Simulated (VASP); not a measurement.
# BiPd3 (Fm-3m) in VASP: further runs

BiPd3 is run at these levels: PBEsol; tasks: single point.

All numbers are computed with VASP 6.6.1; they aren't measurements. Logs are shortened: lines on timing, memory, paths and dates and some standing lists are left out, and cuts for length are marked.

### 1 The cell of the first run

It takes space group Fm-3m (No. 225, cubic). Conventional cell: a = 6.393 Å, b = 6.393 Å, c = 6.393 Å, α = 90.00°, β = 90.00°, γ = 90.00°. Bi (site symmetry m-3m) has 14 Pd at 2.77 to 3.20 Å within 3.6 Å. Pd (site symmetry -43m) has 10 Pd at 2.77 to 3.20 Å and 4 Bi at 2.77 Å within 3.6 Å. Pd (site symmetry m-3m) has 8 Pd at 2.77 Å and 6 Bi at 3.20 Å within 3.6 Å.

### 2 Single point, PBEsol

INCAR reads:

```
SYSTEM = BiPd3
  PREC = Accurate
  ENCUT = 520
  EDIFF = 1E-6
  ISMEAR = 1
  SIGMA = 0.1
  LREAL = .False.
  LASPH = .True.
  NELM = 80
  ALGO = Normal
  ISIF = 2
  LWAVE = .False.
  LCHARG = .False.
  GGA = PS
  NBANDS = 30
```

KPOINTS reads:

```
Automatic mesh
0
Gamma
  6 6 6
  0 0 0
```

POSCAR reads:

```
BiPd3
1.0
    0.0000000000      3.1964776355      3.1964776355
    3.1964776355      0.0000000000      3.1964776355
    3.1964776355      3.1964776355      0.0000000000
Bi Pd
1 3
Direct
    0.5000000000      0.5000000000      0.5000000000
    0.7500000000      0.7500000000      0.7500000000
    0.2500000000      0.2500000000      0.2500000000
    0.0000000000      0.0000000000      0.0000000000
```

Potentials or basis: VASP PAW PBE potentials, release 64 (Bi_d, Pd).

Run with:

```console
> cat potpaw_PBE.64/Bi_d/POTCAR potpaw_PBE.64/Pd/POTCAR > POTCAR
> mpirun -np 1 vasp_std > vasp.out
```

OUTCAR:

```text
SYSTEM = BiPd3
   PREC = Accurate
   ENCUT = 520
   EDIFF = 1E-6
   ISMEAR = 1
   LREAL = .False.
   LASPH = .True.
   NELM = 80
   ISIF = 2
   GGA = PS

 ion  position               nearest neighbor table
   1  0.500  0.500  0.500-   3 2.77   2 2.77   3 2.77   2 2.77   3 2.77   3 2.77   2 2.77   2 2.77
                             4 3.20   4 3.20   4 3.20   4 3.20   4 3.20   4 3.20
   2  0.750  0.750  0.750-   1 2.77   1 2.77   4 2.77   4 2.77   1 2.77   1 2.77   4 2.77   4 2.77
                             3 3.20   3 3.20   3 3.20   3 3.20   3 3.20   3 3.20
   3  0.250  0.250  0.250-   4 2.77   1 2.77   4 2.77   1 2.77   4 2.77   4 2.77   1 2.77   1 2.77
                             2 3.20   2 3.20   2 3.20   2 3.20   2 3.20   2 3.20
   4  0.000  0.000  0.000-   2 2.77   2 2.77   3 2.77   3 2.77   2 2.77   2 2.77   3 2.77   3 2.77
                             1 3.20   1 3.20   1 3.20   1 3.20   1 3.20   1 3.20

  LATTYP: Found a face centered cubic cell.
 ALAT       =     6.3929552710

  Lattice vectors:

 A1 = (   0.0000000000,   3.1964776355,   3.1964776355)
 A2 = (   3.1964776355,   0.0000000000,   3.1964776355)
 A3 = (   3.1964776355,   3.1964776355,   0.0000000000)

Analysis of symmetry for initial positions (statically):
=====================================================================
 Subroutine PRICEL returns:
 Original cell was already a primitive cell.

 Routine SETGRP: Setting up the symmetry group for a
 face centered cubic supercell.

 Subroutine GETGRP returns: Found 48 space group operations
 (whereof 48 operations were pure point group operations)
 out of a pool of 48 trial point group operations.

The static configuration has the point symmetry O_h .

Analysis of symmetry for dynamics (positions and initial velocities):
=====================================================================
 Subroutine PRICEL returns:
 Original cell was already a primitive cell.

 Routine SETGRP: Setting up the symmetry group for a
 face centered cubic supercell.

 Subroutine GETGRP returns: Found 48 space group operations
 (whereof 48 operations were pure point group operations)
 out of a pool of 48 trial point group operations.

The dynamic configuration has the point symmetry O_h .

 Subroutine INISYM returns: Found 48 space group operations
 (whereof 48 operations are pure point group operations),
 and found     1 'primitive' translations

----------------------------------------------------------------------------------------

                                     Primitive cell

  volume of cell :      65.3198

[... 86 lines left out ...]
   NSW    =      0    number of steps for IOM
   IBRION =     -1    ionic relax: 0-MD 1-quasi-New 2-CG
   NFREE  =      0    steps in history (QN), initial steepest desc. (CG)
   ISIF   =      2    stress and relaxation
   ISYM   =      2    0-nonsym 1-usesym 2-fastsym
   POTIM  = 0.5000    time-step for ionic-motion
   TEBEG  =    0.0;   TEEND  =   0.0 temperature during run
   PSTRESS=    0.0 pullay stress
   NELECT =      45.0000    total number of electrons
   NUPDOWN=      -1.0000    fix difference up-down
   EMIN   =  10.00;   EMAX   =-10.00  energy-range for DOS
   EFERMI =   0.00;   METHOD = LEGACY
   ISMEAR =     1;   SIGMA  =   0.10  broadening in eV -4-tet -1-fermi 0-gaus
   EFERMI_NEDOS =   21; number of points for ismear=-14 and -15
   IALGO  =     38    algorithm
   IMIX   =      4    mixing-type and parameters
     AMIX     =   0.40;   BMIX     =  1.00
     AMIX_MAG =   1.60;   BMIX_MAG =  1.00
  volume/ion in A,a.u.               =      16.33       110.20
  Fermi-wavevector in a.u.,A,eV,Ry     =   1.445875  2.732307 28.443710  2.090554
  Thomas-Fermi vector in A             =   2.564007
   LORBIT       =      0    0 simple, 1 ext, 2 COOP (PROOUT), +10 PAW based schemes
   GGA     = PS    functional components
   LHFCALC =     F    Hartree Fock is set to
   AEXX    =    0.0000 exact exchange contribution
   IVDW    =     0    specifies the selected vdW correction
   LEPSILON=     F    determine dielectric tensor
   LRPA    =     F    only Hartree local field effects (RPA)
 non-spin polarized calculation
 Methfessel and Paxton  Order N= 1 SIGMA  =   0.10
  energy-cutoff  :      520.00
  volume of cell :       65.32
 maximum number of plane-waves:      1807
 NGX is ok and might be reduce to    36
   NGX = 17   NGY = 17   NGZ = 17

 number of electron      45.0000000 magnetization

 Free energy of the ion-electron system (eV)
  ---------------------------------------------------
  ext. energy  EPLUGINS =         0.00000000
  ---------------------------------------------------
  free energy    TOTEN  =       -23.02896056 eV

  energy without entropy =      -23.02704417  energy(sigma->0) =      -23.02832177

 E-fermi :  10.9909     XC(G=0): -13.0514

 val. band max:       10.9751081436   @ k =   0.3333   0.1667   0.0000
 cond. band min:      11.1030118212   @ k =   0.5000   0.3333   0.1667
 fundamental gap:      0.1279036776
 Fermi energy:        10.9909437614

 k-point     1 :       0.0000    0.0000    0.0000
  band No.  band energies     occupation
      1     -11.9181      2.00000
      2     -11.9181      2.00000
      3     -11.9181      2.00000
      4     -11.8752      2.00000
      5     -11.8752      2.00000
      6      -1.8063      2.00000
[... 517 lines left out ...]
     29      21.2700      0.00000
     30      21.9749      0.00000

------------------------ aborting loop because EDIFF is reached ----------------------------------------

  FORCE on cell =-STRESS in cart. coord.  units (eV):
  Direction    XX          YY          ZZ          XY          YZ          ZX
  --------------------------------------------------------------------------------------
  -------------------------------------------------------------------------------------
  Total        2.5493932      2.5493932      2.5493932     -0.0000000      0.0000000     -0.0000000
  in kB       62.5320114     62.5320114     62.5320114     -0.0000000      0.0000000     -0.0000000
  external PRESSURE =      62.5320114 kB  Pullay stress =       0.0000000 kB

 VOLUME and BASIS-vectors are now :
 -----------------------------------------------------------------------------
  energy-cutoff  :      520.00
  volume of cell :       65.32
      direct lattice vectors                 reciprocal lattice vectors
     0.000000000  3.196477635  3.196477635    -0.156422180  0.156422180  0.156422180
     3.196477635  0.000000000  3.196477635     0.156422180 -0.156422180  0.156422180
     3.196477635  3.196477635  0.000000000     0.156422180  0.156422180 -0.156422180

 POSITION                                       TOTAL-FORCE (eV/Angst)
 -----------------------------------------------------------------------------------
      3.19648      3.19648      3.19648         0.000000      0.000000      0.000000
      4.79472      4.79472      4.79472        -0.000000     -0.000000     -0.000000
      1.59824      1.59824      1.59824        -0.000000     -0.000000      0.000000
      0.00000      0.00000      0.00000         0.000000      0.000000     -0.000000
 -----------------------------------------------------------------------------------
    total drift:                                0.000000      0.000000      0.000000

  FREE ENERGIE OF THE ION-ELECTRON SYSTEM (eV)
  ---------------------------------------------------
  free  energy   TOTEN  =       -23.0289605634 eV

  energy  without entropy=      -23.0270441733  energy(sigma->0) =      -23.02832177
```

OSZICAR:

```text
N       E                     dE             d eps       ncg     rms          rms(c)
DAV:   1     0.419110910924E+03    0.41911E+03   -0.22223E+04   960   0.173E+03
DAV:   2     0.734248129363E+01   -0.41177E+03   -0.39227E+03   966   0.458E+02
DAV:   3    -0.227507580756E+02   -0.30093E+02   -0.29203E+02  1058   0.124E+02
DAV:   4    -0.235985337893E+02   -0.84778E+00   -0.84613E+00  1086   0.204E+01
DAV:   5    -0.236304083428E+02   -0.31875E-01   -0.31872E-01  1298   0.415E+00    0.119E+01
DAV:   6    -0.231279666172E+02    0.50244E+00   -0.16411E+00  1058   0.103E+01    0.591E+00
DAV:   7    -0.230646214434E+02    0.63345E-01   -0.34242E-01  1112   0.643E+00    0.331E+00
DAV:   8    -0.230386961890E+02    0.25925E-01   -0.20198E-01  1014   0.448E+00    0.150E+00
DAV:   9    -0.230296232991E+02    0.90729E-02   -0.37673E-02  1016   0.170E+00    0.284E-01
DAV:  10    -0.230289751560E+02    0.64814E-03   -0.24909E-03  1178   0.571E-01    0.412E-02
DAV:  11    -0.230289634294E+02    0.11727E-04   -0.16482E-04  1070   0.114E-01    0.137E-02
DAV:  12    -0.230289604801E+02    0.29494E-05   -0.13717E-05  1314   0.350E-02    0.299E-03
DAV:  13    -0.230289605634E+02   -0.83362E-07   -0.11494E-06   606   0.124E-02
   1 F= -.23028961E+02 E0= -.23028322E+02  d E =-.191639E-02
```

stdout:

```text
POSCAR found type information on POSCAR BiPd
 POSCAR found :  2 types and       4 ions
 scaLAPACK will be used
 -----------------------------------------------------------------------------
|                                                                             |
|                                                                             |
|     You enforced a specific xc type in the INCAR file but a different       |
|     I HOPE YOU KNOW WHAT YOU ARE DOING!                                     |
|                                                                             |
 -----------------------------------------------------------------------------

 LDA part: xc-table for (Slater+PW92), standard interpolation
 POSCAR, INCAR and KPOINTS ok, starting setup
 FFT: planning ... GRIDC
 FFT: planning ... GRID_SOFT
 FFT: planning ... GRID
 WAVECAR not read
 entering main loop
```

Wall time 55 s (1 thread of AMD EPYC 7R13, shared host); peak memory 0.19 GiB.

What came out:

```yaml
Free_energy: -23.0290 eV
Pressure: 6.3 GPa
Band_gap_on_the_k_mesh: zero (an odd number of electrons rules out a gap without spin polarisation)
```

Caveat: the cell stands under pressure; the PAW data sets were made with another functional, which shifts forces and pressure a little; spin-orbit coupling is left out, which moves the levels of the heavy elements.

### 3 Single point, PBEsol

This run uses another cell than the first one, of 16.68 Å³/atom.

INCAR reads:

```
  ALGO = Normal
  EDIFF = 1E-6
  ENCUT = 520
  GGA = PS
  ISIF = 2
  ISMEAR = 1
  LASPH = T
  LCHARG = T
  LELF = T
  LREAL = F
  LVHAR = T
  LWAVE = F
  NBANDS = 30
  NELM = 100
  PREC = Accurate
  SIGMA = 0.1
```

KPOINTS reads:

```
k-points
0
Gamma
  6 6 6
```

POSCAR reads:

```
BiPd3
1.0
    0.0000000000      3.2189887831      3.2189887831
    3.2189887831      0.0000000000      3.2189887831
    3.2189887831      3.2189887831      0.0000000000
Bi Pd
1 3
Direct
    0.5000000000      0.5000000000      0.5000000000
    0.7500000000      0.7500000000      0.7500000000
    0.2500000000      0.2500000000      0.2500000000
    0.0000000000      0.0000000000      0.0000000000
```

Potentials or basis: VASP PAW PBE potentials, release 64 (Bi_d, Pd).

Run with:

```console
> cat potpaw_PBE.64/Bi_d/POTCAR potpaw_PBE.64/Pd/POTCAR > POTCAR
> mpirun -np 1 vasp_std > vasp.out
```

Run time: 65 s. Hardware: 1 thread of AMD EPYC 7R13, shared host; peak memory 0.18 GiB.

The run converged. Its results:

```
Free energy            : -23.0685 eV
Pressure               : 2.7 GPa
Band gap on the k mesh : zero (an odd number of electrons rules out a gap without spin polarisation)
```

Levels at points of the mesh, in eV from the Fermi level:
| k point | band 19 | band 20 | band 21 | band 22 | band 23 | band 24 | band 25 | band 26 |
| --- | --- | --- | --- | --- | --- | --- | --- | --- |
| (0.00, 0.00, 0.00) | -1.31 | -1.19 | -1.19 | -0.85 | 2.84 | 2.84 | 2.84 | 5.75 |
| (0.50, 0.00, 0.00) | -1.40 | -1.27 | -1.27 | -0.96 | 1.17 | 2.80 | 2.80 | 4.63 |
| (0.50, 0.50, 0.00) | -1.68 | -1.50 | -1.36 | -0.86 | -0.86 | -0.84 | 2.10 | 4.28 |

Caveat: the PAW data sets were made with another functional, which shifts forces and pressure a little; spin-orbit coupling is left out, which moves the levels of the heavy elements.

### 4 Single point, PBEsol

This run uses another cell than the first one, of 17.02 Å³/atom.

INCAR reads:

```
ALGO     = Normal         # electronic algorithm
EDIFF    = 1E-7           # SCF threshold, eV
ENCUT    = 520            # plane-wave cutoff, eV
GGA      = PS             # functional
ISIF     = 2              # what is computed and relaxed
ISMEAR   = 1              # smearing method
LASPH    = True           # aspherical terms in the spheres
LCHARG   = False          # write CHGCAR
LREAL    = False          # projectors in reciprocal space
LWAVE    = False          # write WAVECAR
NBANDS   = 30             # bands
NELM     = 60             # most SCF steps
PREC     = Accurate       # precision mode
SIGMA    = 0.1            # smearing width, eV
```

KPOINTS is that of step 3.

POSCAR reads:

```
BiPd3
1.0
    0.0000000000      3.2411894072      3.2411894072
    3.2411894072      0.0000000000      3.2411894072
    3.2411894072      3.2411894072      0.0000000000
Bi Pd
1 3
Direct
    0.5000000000      0.5000000000      0.5000000000
    0.7500000000      0.7500000000      0.7500000000
    0.2500000000      0.2500000000      0.2500000000
    0.0000000000      0.0000000000      0.0000000000
```

Potentials or basis: VASP PAW PBE potentials, release 64 (Bi_d, Pd).

Run with:

```console
> cat potpaw_PBE.64/Bi_d/POTCAR potpaw_PBE.64/Pd/POTCAR > POTCAR
> mpirun -np 1 vasp_std > vasp.out
```

OUTCAR:

```text
EDIFF = 1E-7
   ENCUT = 520
   GGA = PS
   ISIF = 2
   ISMEAR = 1
   LASPH = True
   LREAL = False
   NELM = 60
   PREC = Accurate

 ion  position               nearest neighbor table
   1  0.500  0.500  0.500-   3 2.81   3 2.81   3 2.81   2 2.81   2 2.81   2 2.81   3 2.81   2 2.81
                             4 3.24   4 3.24   4 3.24   4 3.24   4 3.24   4 3.24
   2  0.750  0.750  0.750-   1 2.81   1 2.81   1 2.81   4 2.81   4 2.81   4 2.81   4 2.81   1 2.81
                             3 3.24   3 3.24   3 3.24   3 3.24   3 3.24   3 3.24
   3  0.250  0.250  0.250-   4 2.81   4 2.81   4 2.81   1 2.81   1 2.81   1 2.81   4 2.81   1 2.81
                             2 3.24   2 3.24   2 3.24   2 3.24   2 3.24   2 3.24
   4  0.000  0.000  0.000-   2 2.81   2 2.81   2 2.81   3 2.81   3 2.81   3 2.81   3 2.81   2 2.81
                             1 3.24   1 3.24   1 3.24   1 3.24   1 3.24   1 3.24

  LATTYP: Found a face centered cubic cell.
 ALAT       =     6.4823788144

  Lattice vectors:

 A1 = (   0.0000000000,   3.2411894072,   3.2411894072)
 A2 = (   3.2411894072,   0.0000000000,   3.2411894072)
 A3 = (   3.2411894072,   3.2411894072,   0.0000000000)

Analysis of symmetry for initial positions (statically):
[... 168 lines left out ...]

 E-fermi :  10.2597     XC(G=0): -12.8034

 val. band max:       10.2005834496   @ k =   0.3333   0.1667   0.0000
 cond. band min:      10.2748599437   @ k =  -0.3333   0.3333   0.1667
 fundamental gap:      0.0742764942
 Fermi energy:        10.2596738480

 k-point     1 :       0.0000    0.0000    0.0000
  band No.  band energies     occupation
      1     -12.5341      2.00000
      2     -12.5341      2.00000
      3     -12.5341      2.00000
      4     -12.4953      2.00000
      5     -12.4953      2.00000
      6      -2.2004      2.00000
[... 517 lines left out ...]
     29      20.2672      0.00000
     30      20.9570      0.00000

------------------------ aborting loop because EDIFF is reached ----------------------------------------

  FORCE on cell =-STRESS in cart. coord.  units (eV):
  Direction    XX          YY          ZZ          XY          YZ          ZX
  --------------------------------------------------------------------------------------
  -------------------------------------------------------------------------------------
  Total       -0.2008243     -0.2008243     -0.2008243      0.0000000     -0.0000000      0.0000000
  in kB       -4.7248020     -4.7248020     -4.7248020      0.0000000     -0.0000000      0.0000000
  external PRESSURE =      -4.7248020 kB  Pullay stress =       0.0000000 kB

 VOLUME and BASIS-vectors are now :
 -----------------------------------------------------------------------------
  energy-cutoff  :      520.00
  volume of cell :       68.10
      direct lattice vectors                 reciprocal lattice vectors
     0.000000000  3.241189407  3.241189407    -0.154264357  0.154264357  0.154264357
     3.241189407  0.000000000  3.241189407     0.154264357 -0.154264357  0.154264357
     3.241189407  3.241189407  0.000000000     0.154264357  0.154264357 -0.154264357

 POSITION                                       TOTAL-FORCE (eV/Angst)
 -----------------------------------------------------------------------------------
      3.24119      3.24119      3.24119        -0.000000      0.000000     -0.000000
      4.86178      4.86178      4.86178         0.000000      0.000000     -0.000000
      1.62059      1.62059      1.62059        -0.000000     -0.000000      0.000000
      0.00000      0.00000      0.00000        -0.000000      0.000000     -0.000000
 -----------------------------------------------------------------------------------
    total drift:                                0.000000      0.000000      0.000000

  FREE ENERGIE OF THE ION-ELECTRON SYSTEM (eV)
  ---------------------------------------------------
  free  energy   TOTEN  =       -23.0788370155 eV

  energy  without entropy=      -23.0788790266  energy(sigma->0) =      -23.07885102
```

It took 68 s on 1 thread of AMD EPYC 7R13, shared host; peak memory 0.18 GiB.

What came out:

- Free energy: -23.0788 eV
- Pressure: -0.5 GPa
- Band gap on the k mesh: zero (an odd number of electrons rules out a gap without spin polarisation)

Caveat: the PAW data sets were made with another functional, which shifts forces and pressure a little; spin-orbit coupling is left out, which moves the levels of the heavy elements.

### 5 Summary

| cell | gap on the mesh (eV) | pressure (GPa) |
| --- | --- | --- |
| a = 4.521 Å, angles 60.0°, 4 atoms | none | 6.3 |
| a = 4.552 Å, angles 60.0°, 4 atoms | none | 2.7 |
| a = 4.584 Å, angles 60.0°, 4 atoms | none | -0.5 |

Alike in all rows: task single point; level PBEsol; potentials or basis VASP PAW PBE potentials, release 64 (Bi_d, Pd); no spin polarisation; k mesh 6 × 6 × 6; cutoff (eV) 520; smearing methfessel-paxton 0.1 eV.

Caveats: the PAW data sets were made with another functional, which shifts forces and pressure a little; spin-orbit coupling is left out, which moves the levels of the heavy elements; the cell stands under pressure (at least some runs).

Absolute energies hang on the potentials; compare differences alone.

The gap in the log of VASP goes by the Fermi energy; the results here count the filled bands.